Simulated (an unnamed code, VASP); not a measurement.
**Cross-check of TiH (P4_2/mmc) between VASP and the unnamed code**

Aim: how closely do two programs agree when they are given the same cell, functional and k mesh? The cell is taken from a series of runs on this material, whose earlier steps may have relaxed, scaled, displaced or heated it; both programs get it as it stands.

Program: the unnamed code. Level of theory: plane waves, with VASP 6.6.1 beside it; PBE. Results are calculated unless marked as measured.

**1. The structure**

The structure is tetragonal, space group P4_2/mmc (No. 131). Conventional cell: a = 2.947 Å, b = 2.947 Å, c = 4.568 Å, α = 90.00°, β = 90.00°, γ = 90.00°. Ti has 4 H at 1.86 Å nearest. H has 4 Ti at 1.86 Å nearest. Farther neighbours are not listed.

**2. VASP: relaxation of cell and atoms, PBE**

The relaxed volume is the usual yardstick between codes: in a stiff, nearly cubic crystal its relative difference is about their pressure difference at one cell divided by the bulk modulus.

Lines of VASP's logs that name or quote its potential files are left out.

Contents of INCAR:

```
SYSTEM = TiH
PREC = Accurate
ENCUT = 500
EDIFF = 1E-07
NELM = 120
ISMEAR = -1
SIGMA = 0.05
LREAL = .FALSE.
ALGO = Normal
GGA = PE
NBANDS = 19
LASPH = .TRUE.
LORBIT = 11
LWAVE = .FALSE.
LCHARG = .FALSE.
ISIF = 3
IBRION = 2
NSW = 80
EDIFFG = -0.005
GGA_COMPAT = .FALSE.
NELMIN = 4
```

Contents of POSCAR:

```
TiH
1.0
    2.9474930000      0.0000000000      0.0000000000
    0.0000000000      2.9474930000      0.0000000000
    0.0000000000      0.0000000000      4.5681410000
Ti H
2 2
Direct
    0.4999998304      0.0000000000      0.4999998905
    0.0000000000      0.4999998304      0.0000000000
    0.0000000000      0.0000000000      0.2499999453
    0.0000000000      0.0000000000      0.7499998358
```

Contents of KPOINTS:

```
Automatic mesh
0
Gamma
13 13 9
0 0 0
```

The projector-augmented-wave data sets are Ti_sv and H (PBE family, release 64).

The run is started by

```
> mpirun -np 1 vasp_std
```

Numbers of over 12 decimals in the logs are rounded to 6 here.

Output:

```text
[banner, memory and clock lines left out]
running    1 mpi-ranks, on    1 nodes
 distrk:  each k-point on    1 cores,    1 groups
 distr:  one band on    1 cores,    1 groups

 POSCAR found type information on POSCAR TiH
 POSCAR found :  2 types and       4 ions
 LDA part: xc-table for (Slater+PW92), standard interpolation
 POSCAR, INCAR and KPOINTS ok, starting setup
 FFT: planning ... GRIDC
 FFT: planning ... GRID_SOFT
 FFT: planning ... GRID
 WAVECAR not read
 entering main loop
       N       E                     dE             d eps       ncg     rms          rms(c)
DAV:   1     0.273499275621E+03    0.27350E+03   -0.13699E+04  5320   0.162E+03
DAV:   2     0.317643263723E+01   -0.27032E+03   -0.26601E+03  5380   0.463E+02
DAV:   3    -0.264368646746E+02   -0.29613E+02   -0.29325E+02  9985   0.130E+02
DAV:   4    -0.279021066670E+02   -0.14652E+01   -0.14634E+01  6489   0.288E+01
DAV:   5    -0.279828509770E+02   -0.80744E-01   -0.80732E-01  8170   0.476E+00    0.163E+01
DAV:   6    -0.240434798449E+02    0.39394E+01   -0.14585E+01  6292   0.384E+01    0.368E+00
DAV:   7    -0.239251148830E+02    0.11836E+00   -0.14998E+00  8063   0.806E+00    0.201E+00
DAV:   8    -0.239263376375E+02   -0.12228E-02   -0.23575E-01  6628   0.546E+00    0.729E-01
DAV:   9    -0.239240651909E+02    0.22724E-02   -0.68471E-02  6528   0.228E+00    0.283E-01
DAV:  10    -0.239237196389E+02    0.34555E-03   -0.70340E-03  7026   0.761E-01    0.114E-01
DAV:  11    -0.239238120743E+02   -0.92435E-04   -0.33611E-04  6489   0.181E-01    0.354E-02
DAV:  12    -0.239237885448E+02    0.23530E-04   -0.52848E-05  7944   0.575E-02    0.707E-03
DAV:  13    -0.239237866299E+02    0.19148E-05   -0.27239E-06  6451   0.123E-02    0.268E-03
DAV:  14    -0.239237863372E+02    0.29271E-06   -0.50573E-07  5817   0.693E-03    0.164E-03
DAV:  15    -0.239237863778E+02   -0.40570E-07   -0.34521E-08  3170   0.168E-03
   1 F= -.23923786E+02 E0= -.23915012E+02  d E =-.239238E+02
[...]
2 F= -.23924665E+02 E0= -.23915798E+02  d E =-.879055E-03
[...]
3 F= -.23924687E+02 E0= -.23915832E+02  d E =-.900769E-03
[...]
4 F= -.23924687E+02 E0= -.23915833E+02  d E =-.900476E-03
[...]
5 F= -.23924705E+02 E0= -.23915836E+02  d E =-.181482E-04
 trial-energy change:   -0.000018  1 .order   -0.000018   -0.000022   -0.000015
 step:   2.9326(harm=  2.9326)  dis= 0.00000  next Energy=   -23.924720 (dE=-0.331E-04)
 bond charge predicted
       N       E                     dE             d eps       ncg     rms          rms(c)
DAV:   1    -0.239248607885E+02   -0.15581E-03   -0.78583E-03  5946   0.124E+00    0.937E-02
DAV:   2    -0.239247628375E+02    0.97951E-04   -0.42404E-04  5380   0.228E-01    0.492E-02
DAV:   3    -0.239247185733E+02    0.44264E-04   -0.10741E-04  6623   0.117E-01    0.832E-03
DAV:   4    -0.239247189536E+02   -0.38025E-06   -0.12509E-05  5827   0.413E-02    0.464E-03
DAV:   5    -0.239247191446E+02   -0.19102E-06   -0.11504E-06  7205   0.107E-02    0.141E-03
DAV:   6    -0.239247192162E+02   -0.71609E-07   -0.10271E-07  3135   0.424E-03
   6 F= -.23924719E+02 E0= -.23915818E+02  d E =-.323628E-04
 curvature:  -1.46 expect dE=-0.161E-05 dE for cont linesearch -0.173E-09
 trial: gam= 0.03498 g(F)=  0.925E-43 g(S)=  0.111E-05 ort =-0.516E-07 (trialstep = 0.136E+01)
 search vector abs. value=  0.113E-05
 reached required accuracy - stopping structural energy minimisation
```

Parts of OUTCAR (step 2):

```text
ion  position               nearest neighbor table
   1  0.500  0.000  0.500-   3 1.86   4 1.86   3 1.86   4 1.86
   2  0.000  0.500  0.000-   3 1.86   4 1.86   3 1.86   4 1.86
   3  0.000  0.000  0.250-   1 1.86   2 1.86   1 1.86   2 1.86
   4  0.000  0.000  0.750-   1 1.86   2 1.86   1 1.86   2 1.86

  LATTYP: Found a simple tetragonal cell.
 ALAT       =     2.9474930000
 C/A-ratio  =     1.5498394737

 Subroutine GETGRP returns: Found 16 space group operations
 (whereof  8 operations were pure point group operations)

The static configuration has the point symmetry D_2h.
 The point group associated with its full space group is D_4h.

 Found    140 irreducible k-points:

   k-points           NKPTS =    140   k-points in BZ     NKDIM =    140   number of bands    NBANDS=     19

   dimension x,y,z NGX =    24 NGY =   24 NGZ =   36
   dimension x,y,z NGXF=    48 NGYF=   48 NGZF=   72

   ENCUT  =  500.0 eV  36.75 Ry    6.06 a.u.   5.37  5.37  8.33*2*pi/ulx,y,z

   NELECT =      26.0000    total number of electrons

 k-points in reciprocal lattice and weights: Automatic mesh
   0.00000000  0.00000000  0.00000000       0.001
   0.07692308  0.00000000  0.00000000       0.003
   0.15384615  0.00000000  0.00000000       0.003
   0.23076923  0.00000000  0.00000000       0.003
   0.30769231  0.00000000  0.00000000       0.003
   0.38461538  0.00000000  0.00000000       0.003
   0.46153846  0.00000000  0.00000000       0.003
   0.07692308  0.07692308  0.00000000       0.003
   0.15384615  0.07692308  0.00000000       0.005
[...]
0.46153846  0.38461538  0.44444444       0.011
   0.46153846  0.46153846  0.44444444       0.005

 average (electrostatic) potential at core
       1 -73.4637       2 -73.4637       3 -30.2464       4 -30.2463

 E-fermi :   7.4956

 k-point     1 :       0.0000    0.0000    0.0000
  band No.  band energies     occupation
    ...
      9      -1.6172      2.00000
     10       3.5905      2.00000
     11       4.8403      2.00000
     12       5.1467      2.00000
     13       7.5208      0.75300
     14       8.1052      0.00001
     15       8.1052      0.00001
     16       9.0441      0.00000
     17       9.8661      0.00000
     18      10.4826      0.00000
    ...

 k-point     2 :       0.0769    0.0000    0.0000
  band No.  band energies     occupation
    ...
      8     -25.4414      2.00000
      9      -1.5159      2.00000
     10       3.4982      2.00000
     11       4.9345      2.00000
     12       5.1991      2.00000
     13       7.5766      0.33038
     14       8.0456      0.00003
     15       8.1435      0.00000
     16       9.0698      0.00000
     17       9.8014      0.00000
    ...

 k-point     3 :       0.1538    0.0000    0.0000
  band No.  band energies     occupation
    ...
      8     -25.4409      2.00000
      9      -1.2237      2.00000
     10       3.2583      2.00000
     11       5.1894      2.00000
     12       5.3475      2.00000
     13       7.7126      0.02574
     14       7.8455      0.00183
     15       8.2554      0.00000
     16       9.1653      0.00000
     17       9.6271      0.00000
    ...

  Total        0.0051377      0.0051377      0.0062610      0.0000000      0.0000000      0.0000000
  in kB        0.2059809      0.2059809      0.2510150      0.0000000      0.0000000      0.0000000
  external PRESSURE =       0.2209923 kB  Pullay stress =       0.0000000 kB

  energy-cutoff  :      500.00
  volume of cell :       39.96
      direct lattice vectors                 reciprocal lattice vectors
     2.951403016  0.000000000  0.000000000     0.338821908  0.000000000  0.000000000
     0.000000000  2.951403016  0.000000000     0.000000000  0.338821908  0.000000000
     0.000000000  0.000000000  4.587713563     0.000000000  0.000000000  0.217973504

 POSITION                                       TOTAL-FORCE (eV/Angst)
 -----------------------------------------------------------------------------------
      1.47570      0.00000      2.29386         0.000000      0.000000      0.000000
      0.00000      1.47570      0.00000         0.000000      0.000000      0.000000
      0.00000      0.00000      1.14693         0.000000      0.000000     -0.000000
      0.00000      0.00000      3.44078         0.000000      0.000000     -0.000000
 -----------------------------------------------------------------------------------
    total drift:                                0.000894      0.000894      0.000946

  FREE ENERGIE OF THE ION-ELECTRON SYSTEM (eV)
  ---------------------------------------------------
  free  energy   TOTEN  =       -23.9247192162 eV

  energy  without entropy=      -23.9069160605  energy(sigma->0) =      -23.91581764

 reached required accuracy - stopping structural energy minimisation

 total charge
# of ion       s       p       d       tot
------------------------------------------
    1        2.192   6.157   1.886  10.236
    2        2.192   6.157   1.886  10.236
    3        0.603   0.019   0.000   0.623
    4        0.603   0.019   0.000   0.623
--------------------------------------------------
tot          5.592  12.353   3.772  21.716

[... 3 further parts left out ...]
```

**3. The unnamed code: relaxation of cell and atoms, PBE**

The unnamed code runs on its default PAW (the set named soft_2) files.

The same cell, functional, mesh and smearing now go to the unnamed code.

Contents of input.yaml:

```yaml
crystal:
  lattice:
    - [2.9474929, 0.0, 0.0]
    - [0.0, 2.9474929, 0.0]
    - [0.0, 0.0, 4.5681405]
  atoms:
    - { symbol: Ti, position: [0.5, 0.0, 0.5] }
    - { symbol: Ti, position: [0.0, 0.5, 0.0] }
    - { symbol: H, position: [0.0, 0.0, 0.25] }
    - { symbol: H, position: [0.0, 0.0, 0.75] }
basis:
  ecutwfc: 420
  xc_grid: 2
hamiltonian:
  xc: pbe
kpoints:
  mp_grid: { grid: [13, 13, 9] }
scf:
  occupations: { method: fermi_dirac, width: 0.05 }
  max_iter: 150
output:
  forces: true
  stress: true
relax:
  f_tol: 0.01
  max_steps: 60
  cell: {}
checkpoint:
  write: "../pbe.run"
  compress: false
  write_wavefunctions: false
  write_every: 100000
```

The run is started by

```
> dft run input.yaml --threads 1 --pin off --max-ram 2355MiB --backend cpu --events-out ev --progress --plain --runs-dir out
```

Output:

```text
Engine: dft, x86_64-unknown-linux-gnu
Pseudopotentials: kind: paw
Pseudopotential: Ti, paw, valence charge 12, recommended cutoff 420 eV (normal), Ti.paw
Pseudopotential: H, paw, valence charge 1, recommended cutoff 420 eV (normal), H.paw
Functional definition: PBE
  parameter kappa = 0.804
  parameter beta = 0.066725
  exchange = pbe_x(kappa = kappa, mu = beta*pi^2/3)
  correlation = pbe_c(beta = beta)
Crystal: 4 atoms, lattice volume = 39.687 Å³
Basis set: ecut = 420 eV, 763 PW (Γ), exchange–correlation on 40×40×64 points (8 copies of the dense FFT grid, shifted against one another)
Bands: 17, of which v1, the nominal top of the filled ones, is band 13 counted from 1 (12 counted from 0)
Symmetry: 16 space group operations
Space group: P42/mmc (ITA 131), of the structure as read, at distance tolerance 3.4e-5 Å
k-points: 140 of 1521
Non-local potential: Ti, projectors of the file, l = 0: 3, l = 1: 2, l = 2: 3, l = 3: 1
Non-local potential: H, projectors of the file, l = 0: 2, l = 1: 1
PAW form: soft (Blöchl's): semilocal exchange-correlation on the pseudo side does not see the compensation charge
PAW one-centre angular grid: Ti, 590 points (default); XC on 64 Gauss nodes
PAW one-centre angular grid: H, 110 points (default); XC on 64 Gauss nodes
Initial density: superposition of atomic densities (neutral atoms: chi_scale 0, normalization atom), corrected by the library's trained network
Initial wavefunctions: pseudopotential atomic-orbital guess
Functional: x = pbe(κ = 0.804, μ = 0.219515), c = pbe(β = 0.066725)
SCF iter   1: F=—  HF=-5032.579743 eV  |F-HF|=—  |Δ(HF+E_count)|=         —  Δρ=9.86e-3  dr2=2.99e-2  ethr=1.77e-3  ⟨swp⟩=4.1  Hψ=9737  notcnv=0
preconditioner: auto → Kerker (q_TF=auto, 2.543 Å⁻¹)  [metal: Δε(μ)=0.023 eV  Ē_g=4.565 eV  σ=0.050 eV  W_gap=0.11  n_scr=14 (ndim 8)  ℏωp=18.6 eV  f_vac=0.000  D(μ)=1.97/eV (n_scr^D=16)]
SCF iter   2: F=—  HF=-5032.575342 eV  |F-HF|=—  |Δ(HF+E_count)|=   4.40e-3  Δρ=4.89e-3  dr2=6.81e-3  ethr=1.15e-4  ⟨swp⟩=2.0  Hψ=3975  notcnv=0
SCF iter   3: F=—  HF=-5032.574533 eV  |F-HF|=—  |Δ(HF+E_count)|=   8.09e-4  Δρ=1.22e-3  dr2=5.77e-4  ethr=2.62e-5  ⟨swp⟩=2.0  Hψ=2893  notcnv=0
SCF iter   4: F=—  HF=-5032.574464 eV  |F-HF|=—  |Δ(HF+E_count)|=   6.86e-5  Δρ=2.99e-4  dr2=3.57e-5  ethr=2.22e-6  ⟨swp⟩=2.0  Hψ=2786  notcnv=0
SCF iter   5: F=—  HF=-5032.574525 eV  |F-HF|=—  |Δ(HF+E_count)|=   6.08e-5  Δρ=5.22e-5  dr2=6.83e-7  ethr=1.37e-7  ⟨swp⟩=2.0  Hψ=2701  notcnv=0
SCF iter   6: F=-5032.574525 eV  HF=-5032.574525 eV  |F-HF|=5.64e-9  |Δ(HF+E_count)|=   1.92e-7  Δρ=8.73e-6  dr2=1.44e-8  ethr=3.85e-10  ⟨swp⟩=4.0  Hψ=7377  notcnv=0
SCF 1 converged in 6 iterations: F = -5032.574525 eV  dr2 = 1.44e-8
  greatest PAW one-centre occupation: 0.999 electrons in one spin orbital (limit 2), on the Ti atom at site 1 (counted from 0), in its partial waves of l = 0
relax step   1: F+E_penalty+E_count = -5032.57452521 eV  Δ(F+E_penalty+E_count) = +0.000e0 eV  max|allowed force component| = 1.193e-18 eV/Å  Δτ_max = 0.0000 Å  P = +1.079 GPa  Ω = 39.687 Å³  (6 SCF iters, dr2 threshold 1.00e-7 eV, accepted)
[...]
relax step   2: F+E_penalty+E_count = -5032.57487372 eV  Δ(F+E_penalty+E_count) = -3.485e-4 eV  max|allowed force component| = 1.626e-18 eV/Å  Δτ_max = 0.0000 Å  P = -0.640 GPa  Ω = 40.207 Å³  energy of the carried Pulay correction = -3.890e-4 eV  (6 SCF iters, dr2 threshold 4.00e-7 eV, accepted)
[...]
relax step   3: F+E_penalty+E_count = -5032.57544506 eV  Δ(F+E_penalty+E_count) = -5.713e-4 eV  max|allowed force component| = 1.193e-18 eV/Å  Δτ_max = 0.0000 Å  P = -0.008 GPa  Ω = 40.012 Å³  energy of the carried Pulay correction = -2.436e-4 eV  (6 SCF iters, dr2 threshold 4.00e-7 eV, accepted)
[...]
relax step   4: F+E_penalty+E_count = -5032.57568582 eV  Δ(F+E_penalty+E_count) = -2.408e-4 eV  max|allowed force component| = 1.869e-29 eV/Å  Δτ_max = 0.0000 Å  P = -0.006 GPa  Ω = 40.012 Å³  stress off target by 7.39e-3 GPa  SCF on the basis re-selected at this cell (its energy is not comparable with the rows above)  (8 SCF iters)
basis re-selected at this cell: Δ(F+E_penalty+E_count) = -2.408e-4 eV, ΔP = +0.002 GPa vs the last step (what re-selecting the basis moved, of the pressure what is left beyond the Pulay correction that the steps carried, after the strain that the cell walked since its last selection, with what the two solves' SCF thresholds leave and, on support functions, any second-order correction that the steps lacked; it is no m [...]
SCF converged after 8 iterations
Free energy (F): -5032.575686 eV
Harris-Foulkes:  -5032.575686 eV  (|F-HF|=0.00e0)
Internal energy: -5032.557990 eV  (E = F + TS)
E sigma→0 (E₀):  -5032.566838 eV
Entropy (-TS):   -0.017695 eV (-4.424 meV/atom)
Fermi energy:    11.952323 eV
--- Per-component energies (eV) ---
  E_band       = -345.872106
  E_kinetic    = 573.921032
  E_local      = -1731.148177  (includes V_loc(G=0)·N_el)
  E_nonlocal   = 17.704103
  E_hartree    = 702.474997
  E_xc         = -214.514648
  E_vxc        = -269.346186  (∫ρ·V_xc dr)
  E_paw        = -2095.639169  (= ΣΔE_a)
  E_vpaw       = -341.950473  (= ΣTr[D̂ρ^β])
  E_aug_tail   = -0.002398  (compensation charges beyond the density's cutoff)
  E_ewald      = -2285.353730
  E_smearing   = -0.017695  (= −TS)
  E_closure    = 0.000000  (closes the sum)
  Σ components = -5032.575686   (vs F -5032.575686, Δ=0.00e0)
--- Forces (eV/Å), atoms counted from 1 ---
  atom   1  Ti     0.00000000    -0.00000000     0.00000000
  atom   2  Ti     0.00000000     0.00000000     0.00000000
  atom   3  H      0.00000000     0.00000000     0.00000000
  atom   4  H      0.00000000     0.00000000     0.00000000
  max |Σ_I F_I| component: 3.33e-29 eV/Å
--- Stress (GPa, compression-positive) ---
       -0.004680       0.000000       0.000000
        0.000000      -0.004680       0.000000
        0.000000       0.000000      -0.007389
  P = ⅓ Tr σ = -0.0056 GPa (-0.056 kbar)
--- Relaxed structure (3 steps of the walk, 3 accepted, 1 SCFs on fresh bases) ---
  F+E_penalty+E_count = -5032.57568582 eV   max|allowed force component| = 1.869e-29 eV/Å   (the final SCF, on the basis selected at the relaxed cell)
  cell:  # Å, volume = 40.0118 Å³
    - [2.952959, 0.0, 0.0]
    - [0.0, 2.952959, 0.0]
    - [0.0, 0.0, 4.588521]
  atoms:
    - { symbol: Ti, position: [0.5, 0, 0.500000] }
    - { symbol: Ti, position: [0, 0.5, 0] }
    - { symbol: H, position: [0, 0, 0.250000] }
    - { symbol: H, position: [0, 0, 0.75] }
```

Wall time 5.4 s (1 thread of AMD EPYC 9R45 (Zen 5), shared host); peak memory 0.44 GiB.

**4. Side by side**

Known differences besides the potentials themselves: the cutoff is 420 eV in the unnamed code and 500 eV in VASP; the unnamed code adds a Pulay correction to the stress that steers its cell, VASP none. Total energies have different zeros and are not compared.

Compared:

```tsv
quantity	unnamed code	VASP	difference
volume (Å³)	40.01	39.96	+0.12 %
edge a after relaxation, in the typed setting (Å)	2.953	2.951	+0.05 %
edge c after relaxation, in the typed setting (Å)	4.588	4.588	+0.02 %
```

**5. Results**

```yaml
difference_in_volume_relaxation_of_cell_and_atoms_pbe: 0.12 %
```

What this shows: The difference in volume is 0.12 % (relaxation of cell and atoms, PBE), within the 1.2 % picked in this series as the mark of a large difference, as far as the stopping tolerances let one tell. How closely two codes agree says nothing of how well the functional describes the real material.

[Lines on the potential files, build, host, timing and source positions are cut from VASP's logs without a mark.]

[Logs are printed without paths, hosts, clocks, repeated set-up lines and the standing remarks that a program may print on its own settings, such as how far it seeks lower states.]

[Hosts, paths, dates, database ids (printed as entryN), source tags and the programs' standing remarks are cut or masked in the printed files.]

[VASP runs that did not converge can be left out without a line of their own.]
